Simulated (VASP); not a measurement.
# Sb2O3 (Fd-3m) in VASP: a series of runs, part 2 of 2

VASP 6.6.1.

### 3 Single point, PBEsol+D4

This run uses another cell than the first one, of 17.34 Å³/atom.

File INCAR:

```
SYSTEM = Sb2O3
PREC     = Accurate       ! precision mode
ENCUT    = 600            ! plane-wave cutoff, eV
EDIFF    = 1E-6           ! SCF threshold, eV
ISMEAR   = 0              ! smearing method
SIGMA    = 0.1            ! smearing width, eV
LREAL    = .False.        ! projectors in reciprocal space
LASPH    = .True.         ! aspherical terms in the spheres
NELM     = 120            ! most SCF steps
ALGO     = Normal         ! electronic algorithm
ISIF     = 2              ! what is computed and relaxed
LWAVE    = .False.        ! write WAVECAR
LCHARG   = .False.        ! write CHGCAR
GGA      = PS             ! functional
IVDW     = 13             ! dispersion correction
NBANDS   = 72             ! bands
GGA_COMPAT= .False.
```

File KPOINTS:

```
Automatic mesh
0
Gamma
  4 4 4
  0 0 0
```

File POSCAR:

```
Sb2O3
1.0
    0.0000000000      5.5759500000      5.5759500000
    5.5759500000      0.0000000000      5.5759500000
    5.5759500000      5.5759500000      0.0000000000
Sb O
8 12
Direct
    0.8852700000      0.8852700000      0.8852700000
    0.9058100000      0.3647300000      0.3647300000
    0.8852700000      0.8852700000      0.3441900000
    0.3647300000      0.9058100000      0.3647300000
    0.3441900000      0.8852700000      0.8852700000
    0.3647300000      0.3647300000      0.3647300000
    0.8852700000      0.3441900000      0.8852700000
    0.3647300000      0.3647300000      0.9058100000
    0.8137500000      0.1862500000      0.1862500000
    0.4362500000      0.0637500000      0.4362500000
    0.1862500000      0.8137500000      0.8137500000
    0.0637500000      0.4362500000      0.0637500000
    0.1862500000      0.8137500000      0.1862500000
    0.4362500000      0.4362500000      0.0637500000
    0.8137500000      0.1862500000      0.8137500000
    0.0637500000      0.0637500000      0.4362500000
    0.4362500000      0.0637500000      0.0637500000
    0.1862500000      0.1862500000      0.8137500000
    0.0637500000      0.4362500000      0.4362500000
    0.8137500000      0.8137500000      0.1862500000
```

Potentials or basis: VASP PAW PBE potentials, release 64 (Sb, O).

The run is started by

```
$ cat potpaw_PBE.64/Sb/POTCAR potpaw_PBE.64/O/POTCAR > POTCAR
$ mpirun -np 1 vasp_std > vasp.out
```

OUTCAR:

```text
SYSTEM = Sb2O3
   PREC = Accurate
   ENCUT = 600
   EDIFF = 1E-6
   ISMEAR = 0
   LREAL = .False.
   LASPH = .True.
   NELM = 120
   ISIF = 2
   GGA = PS
   IVDW = 13

 ion  position               nearest neighbor table
   1  0.885  0.885  0.885-  11 1.98  15 1.98  20 1.98   3 3.62   5 3.62   7 3.62
   2  0.906  0.365  0.365-  19 1.98  16 1.98  12 1.98   4 3.62   6 3.62   8 3.62
   3  0.885  0.885  0.344-  20 1.98  13 1.98   9 1.98   1 3.62   5 3.62   7 3.62
   4  0.365  0.906  0.365-  10 1.98  16 1.98  17 1.98   2 3.62   6 3.62   8 3.62
   5  0.344  0.885  0.885-  11 1.98  13 1.98  18 1.98   1 3.62   3 3.62   7 3.62
   6  0.365  0.365  0.365-  10 1.98  14 1.98  19 1.98   2 3.62   4 3.62   8 3.62
   7  0.885  0.344  0.885-  15 1.98   9 1.98  18 1.98   1 3.62   3 3.62   5 3.62
   8  0.365  0.365  0.906-  14 1.98  12 1.98  17 1.98   2 3.62   4 3.62   6 3.62
   9  0.814  0.186  0.186-   3 1.98   7 1.98
  10  0.436  0.064  0.436-   4 1.98   6 1.98
  11  0.186  0.814  0.814-   5 1.98   1 1.98
  12  0.064  0.436  0.064-   2 1.98   8 1.98
  13  0.186  0.814  0.186-   3 1.98   5 1.98
  14  0.436  0.436  0.064-   8 1.98   6 1.98
  15  0.814  0.186  0.814-   7 1.98   1 1.98
  16  0.064  0.064  0.436-   2 1.98   4 1.98
  17  0.436  0.064  0.064-   4 1.98   8 1.98
  18  0.186  0.186  0.814-   5 1.98   7 1.98
  19  0.064  0.436  0.436-   2 1.98   6 1.98
  20  0.814  0.814  0.186-   3 1.98   1 1.98

  LATTYP: Found a face centered cubic cell.
 ALAT       =    11.1519000000

  Lattice vectors:

 A1 = (   0.0000000000,   5.5759500000,   5.5759500000)
 A2 = (   5.5759500000,   0.0000000000,   5.5759500000)
 A3 = (   5.5759500000,   5.5759500000,   0.0000000000)

Analysis of symmetry for initial positions (statically):
=====================================================================
 Subroutine PRICEL returns:
 Original cell was already a primitive cell.

 Routine SETGRP: Setting up the symmetry group for a
 face centered cubic supercell.

 Subroutine GETGRP returns: Found 48 space group operations
 (whereof 24 operations were pure point group operations)
 out of a pool of 48 trial point group operations.

The static configuration has the point symmetry T_d .
 The point group associated with its full space group is O_h .

Analysis of symmetry for dynamics (positions and initial velocities):
[... 164 lines left out ...]
  energy-cutoff  :      600.00
  volume of cell :      346.73
 maximum number of plane-waves:     11618
 NGX is ok and might be reduce to    64
   NGX = 31   NGY = 31   NGZ = 31

 number of electron     112.0000016 magnetization

 Free energy of the ion-electron system (eV)
  ---------------------------------------------------
  ext. energy  EPLUGINS =         0.00000000
  ---------------------------------------------------
  free energy    TOTEN  =      -125.68886433 eV

  energy without entropy =     -125.68886433  energy(sigma->0) =     -125.68886433

 E-fermi :   4.2659     XC(G=0):  -9.6962

 val. band max:        3.7964340208   @ k =   0.5000   0.0000   0.0000
 cond. band min:       6.9152503666   @ k =   0.0000   0.0000   0.0000
 fundamental gap:      3.1188163458
 Fermi energy:         4.2658810589

 k-point     1 :       0.0000    0.0000    0.0000
  band No.  band energies     occupation
      1     -15.0224      2.00000
      2     -14.2732      2.00000
      3     -13.6571      2.00000
      4     -13.6571      2.00000
      5     -13.6571      2.00000
      6     -13.6312      2.00000
[... 557 lines left out ...]
     67       9.6490      0.00000
     68       9.6490      0.00000
 [bands above 68 left out]

------------------------ aborting loop because EDIFF is reached ----------------------------------------

  DFT-D4 for vdW energy calculation

  Edisp (eV):   -3.02322

  FORCE on cell =-STRESS in cart. coord.  units (eV):
  Direction    XX          YY          ZZ          XY          YZ          ZX
  --------------------------------------------------------------------------------------
  -------------------------------------------------------------------------------------
  Total       2.48104     2.48104     2.48104     0.00000     0.00000    -0.00000
  in kB      11.46459    11.46459    11.46459     0.00000     0.00000    -0.00000
  external pressure =       11.46 kB  Pullay stress =        0.00 kB

 VOLUME and BASIS-vectors are now :
 -----------------------------------------------------------------------------
  energy-cutoff  :      600.00
  volume of cell :      346.73
      direct lattice vectors                 reciprocal lattice vectors
     0.000000000  5.575950000  5.575950000    -0.089670818  0.089670818  0.089670818
     5.575950000  0.000000000  5.575950000     0.089670818 -0.089670818  0.089670818
     5.575950000  5.575950000  0.000000000     0.089670818  0.089670818 -0.089670818

 POSITION                                       TOTAL-FORCE (eV/Angst)
 -----------------------------------------------------------------------------------
      9.87244      9.87244      9.87244        -0.368612     -0.368612     -0.368612
      4.06743      7.08447      7.08447         0.368612     -0.368612     -0.368612
      6.85541      6.85541      9.87244         0.368612      0.368612     -0.368612
      7.08447      4.06743      7.08447        -0.368612      0.368612     -0.368612
      9.87244      6.85541      6.85541        -0.368612      0.368612      0.368612
      4.06743      4.06743      4.06743         0.368612      0.368612      0.368612
[... 12 lines left out ...]
      4.86502      2.78797      2.78797         0.374330      0.000000      0.000000
      5.57595      5.57595      9.07486         0.000000      0.000000     -0.374330
 -----------------------------------------------------------------------------------
    total drift:                               -0.000000     -0.000000     -0.000000

  FREE ENERGIE OF THE ION-ELECTRON SYSTEM (eV)
  ---------------------------------------------------
  free  energy   TOTEN  =      -128.7120868053 eV

  energy  without entropy=     -128.7120868053  energy(sigma->0) =     -128.71208681
```

OSZICAR:

```text
N       E                     dE             d eps       ncg     rms          rms(c)
DAV:   1     0.103388399113E+04    0.10339E+04   -0.52835E+04  1152   0.154E+03
DAV:   2    -0.572509606963E+01   -0.10396E+04   -0.99223E+03  1432   0.308E+02
DAV:   3    -0.142181146859E+03   -0.13646E+03   -0.13488E+03  1352   0.130E+02
DAV:   4    -0.146065199405E+03   -0.38841E+01   -0.38651E+01  1432   0.224E+01
DAV:   5    -0.146185017728E+03   -0.11982E+00   -0.11970E+00  1480   0.386E+00    0.293E+01
DAV:   6    -0.126020272865E+03    0.20165E+02   -0.10843E+02  1288   0.379E+01    0.151E+01
DAV:   7    -0.125954403981E+03    0.65869E-01   -0.73160E+00  1296   0.961E+00    0.575E+00
DAV:   8    -0.125742178471E+03    0.21223E+00   -0.64676E-01  1344   0.331E+00    0.216E+00
DAV:   9    -0.125682661804E+03    0.59517E-01   -0.11707E-01  1376   0.151E+00    0.335E-01
DAV:  10    -0.125687439707E+03   -0.47779E-02   -0.15647E-02  1272   0.419E-01    0.129E-01
DAV:  11    -0.125688719013E+03   -0.12793E-02   -0.23099E-03  1344   0.156E-01    0.810E-02
DAV:  12    -0.125688822818E+03   -0.10380E-03   -0.39497E-04  1440   0.701E-02    0.360E-02
DAV:  13    -0.125688857672E+03   -0.34854E-04   -0.87642E-05  1312   0.344E-02    0.859E-03
DAV:  14    -0.125688863520E+03   -0.58478E-05   -0.13438E-05  1336   0.108E-02    0.553E-03
DAV:  15    -0.125688864333E+03   -0.81358E-06   -0.10182E-06   944   0.348E-03
   1 F= -.12871209E+03 E0= -.12871209E+03  d E =-.529825E-11
```

stdout:

```text
POSCAR found type information on POSCAR SbO
 POSCAR found :  2 types and      20 ions
 scaLAPACK will be used
 -----------------------------------------------------------------------------
|                                                                             |
|                                                                             |
|     You have a (more or less) 'large supercell' and for larger cells it     |
|     might be more efficient to use real-space projection operators.         |
|     Therefore, try LREAL= Auto in the INCAR file.                           |
|     Mind: For very accurate calculation, you might also keep the            |
|     reciprocal projection scheme (i.e. LREAL=.FALSE.).                      |
|                                                                             |
 -----------------------------------------------------------------------------

 -----------------------------------------------------------------------------
|                                                                             |
|                                                                             |
|     You enforced a specific xc type in the INCAR file but a different       |
|     I HOPE YOU KNOW WHAT YOU ARE DOING!                                     |
|                                                                             |
 -----------------------------------------------------------------------------

 LDA part: xc-table for (Slater+PW92), standard interpolation
 POSCAR, INCAR and KPOINTS ok, starting setup
 FFT: planning ... GRIDC
 FFT: planning ... GRID_SOFT
 FFT: planning ... GRID
 WAVECAR not read
 entering main loop
```

Wall time 15 min (1 thread of Intel Xeon 8259CL, shared host); peak memory 0.61 GiB.

Results:

```yaml
Free_energy: -128.7121 eV
Pressure: 1.1 GPa
Largest_force: 0.638 eV/Å
Band_gap_on_the_k_mesh: 3.12 eV (least direct gap 3.35 eV)
Dispersion_energy_per_atom: -0.151 eV
```

Forces on the atoms (eV/Å):
```
Sb  -0.369 -0.369 -0.369
Sb   0.369 -0.369 -0.369
Sb   0.369  0.369 -0.369
Sb  -0.369  0.369 -0.369
Sb  -0.369  0.369  0.369
Sb   0.369  0.369  0.369
Sb   0.369 -0.369  0.369
Sb  -0.369 -0.369  0.369
O    0.374  0.000  0.000
O    0.000  0.374  0.000
O   -0.374  0.000  0.000
O    0.000 -0.374  0.000
O    0.000  0.374  0.000
O    0.000  0.000  0.374
O    0.000 -0.374  0.000
O    0.000  0.000 -0.374
O   -0.374  0.000  0.000
O    0.000  0.000  0.374
O    0.374  0.000  0.000
O    0.000  0.000 -0.374
```

Levels at points of the mesh, in eV from the valence-band top:
```
           k point  band 54  band 55  band 56  band 57  band 58  band 59
(0.00, 0.00, 0.00)    -0.23    -0.23    -0.23     3.12     3.12     3.12
(0.50, 0.00, 0.00)    -0.23     0.00     0.00     3.64     3.75     3.75
(0.50, 0.50, 0.00)    -0.33    -0.02    -0.02     3.87     3.87     4.29
```

Caveat: the PAW data sets were made with another functional, which shifts forces and pressure a little; spin-orbit coupling is left out, which moves the levels of the heavy elements. A k mesh can miss the band edges.
